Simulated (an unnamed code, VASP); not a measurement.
## Two plane-wave programs on LiMg3

The input INCAR:

```
PREC = Accurate
ENCUT = 600
EDIFF = 1E-6
ISMEAR = -1
SIGMA = 0.15
LREAL = False
LASPH = True
NELM = 100
ALGO = Normal
ISIF = 3
LWAVE = False
LCHARG = False
GGA = PS
IBRION = 2
NSW = 80
EDIFFG = -0.01
```

Contents of KPOINTS:

```
regular mesh
0
Gamma
  5 5 5
```

POSCAR

```
LiMg3
1.0
    0.0000000000      3.4836853300      3.4836853300
    3.4836853300      0.0000000000      3.4836853300
    3.4836853300      3.4836853300      0.0000000000
Li Mg
1 3
Direct
    0.5000000000      0.5000000000      0.5000000000
    0.0000000000      0.0000000000      0.0000000000
    0.2500000000      0.2500000000      0.2500000000
    0.7500000000      0.7500000000      0.7500000000
```

Input for the unnamed code:

```yaml
crystal:
  lattice:
    - [0.0, 3.48368533, 3.48368533]
    - [3.48368533, 0.0, 3.48368533]
    - [3.48368533, 3.48368533, 0.0]
  atoms:
    - { symbol: Li, position: [0.5, 0.5, 0.5] }
    - { symbol: Mg, position: [0.0, 0.0, 0.0] }
    - { symbol: Mg, position: [0.25, 0.25, 0.25] }
    - { symbol: Mg, position: [0.75, 0.75, 0.75] }
kpoints:
  mp_grid:
    grid: [5, 5, 5]
hamiltonian:
  xc: pbesol
scf:
  occupations:
    method: fermi_dirac
    width: 0.15
relax:
  cell:
    p_target: 0.0
```

The cell comes from a database or a generator and needn't be the stable form of this composition.

Alike in both runs: task relaxation of cell and atoms; functional PBEsol; k mesh 5 × 5 × 5; occupations fermi-dirac, width 0.15 eV; no spin polarisation.

|  | VASP | unnamed code |
| --- | --- | --- |
| version | VASP 6.6.1 | unnamed code |
| potentials or method | VASP PAW PBE potentials, release 64 (Li_sv, Mg) | plane waves, PAW |
| plane-wave cutoff (eV) | 600 | 420 |
| valence electrons in the cell | 9 | 33 |

The unnamed code gave:

* relaxed volume (Å³/atom): 21.34
* relaxed cell length with the largest relative difference (Å): 4.943

Q: What did VASP give for the same quantities?

A: Relaxed volume (Å³/atom): 21.33; relaxed cell length with the largest relative difference (Å): 4.941.

The two sets of potentials don't hold the same shells in valence.

Caveats: the cutoff is under 1.25 times the usual one of these potentials, so pressure, stress and relaxed cells hold a basis-set (Pulay) error (VASP); the PAW data sets were made with another functional, which shifts forces and pressure a little (VASP).
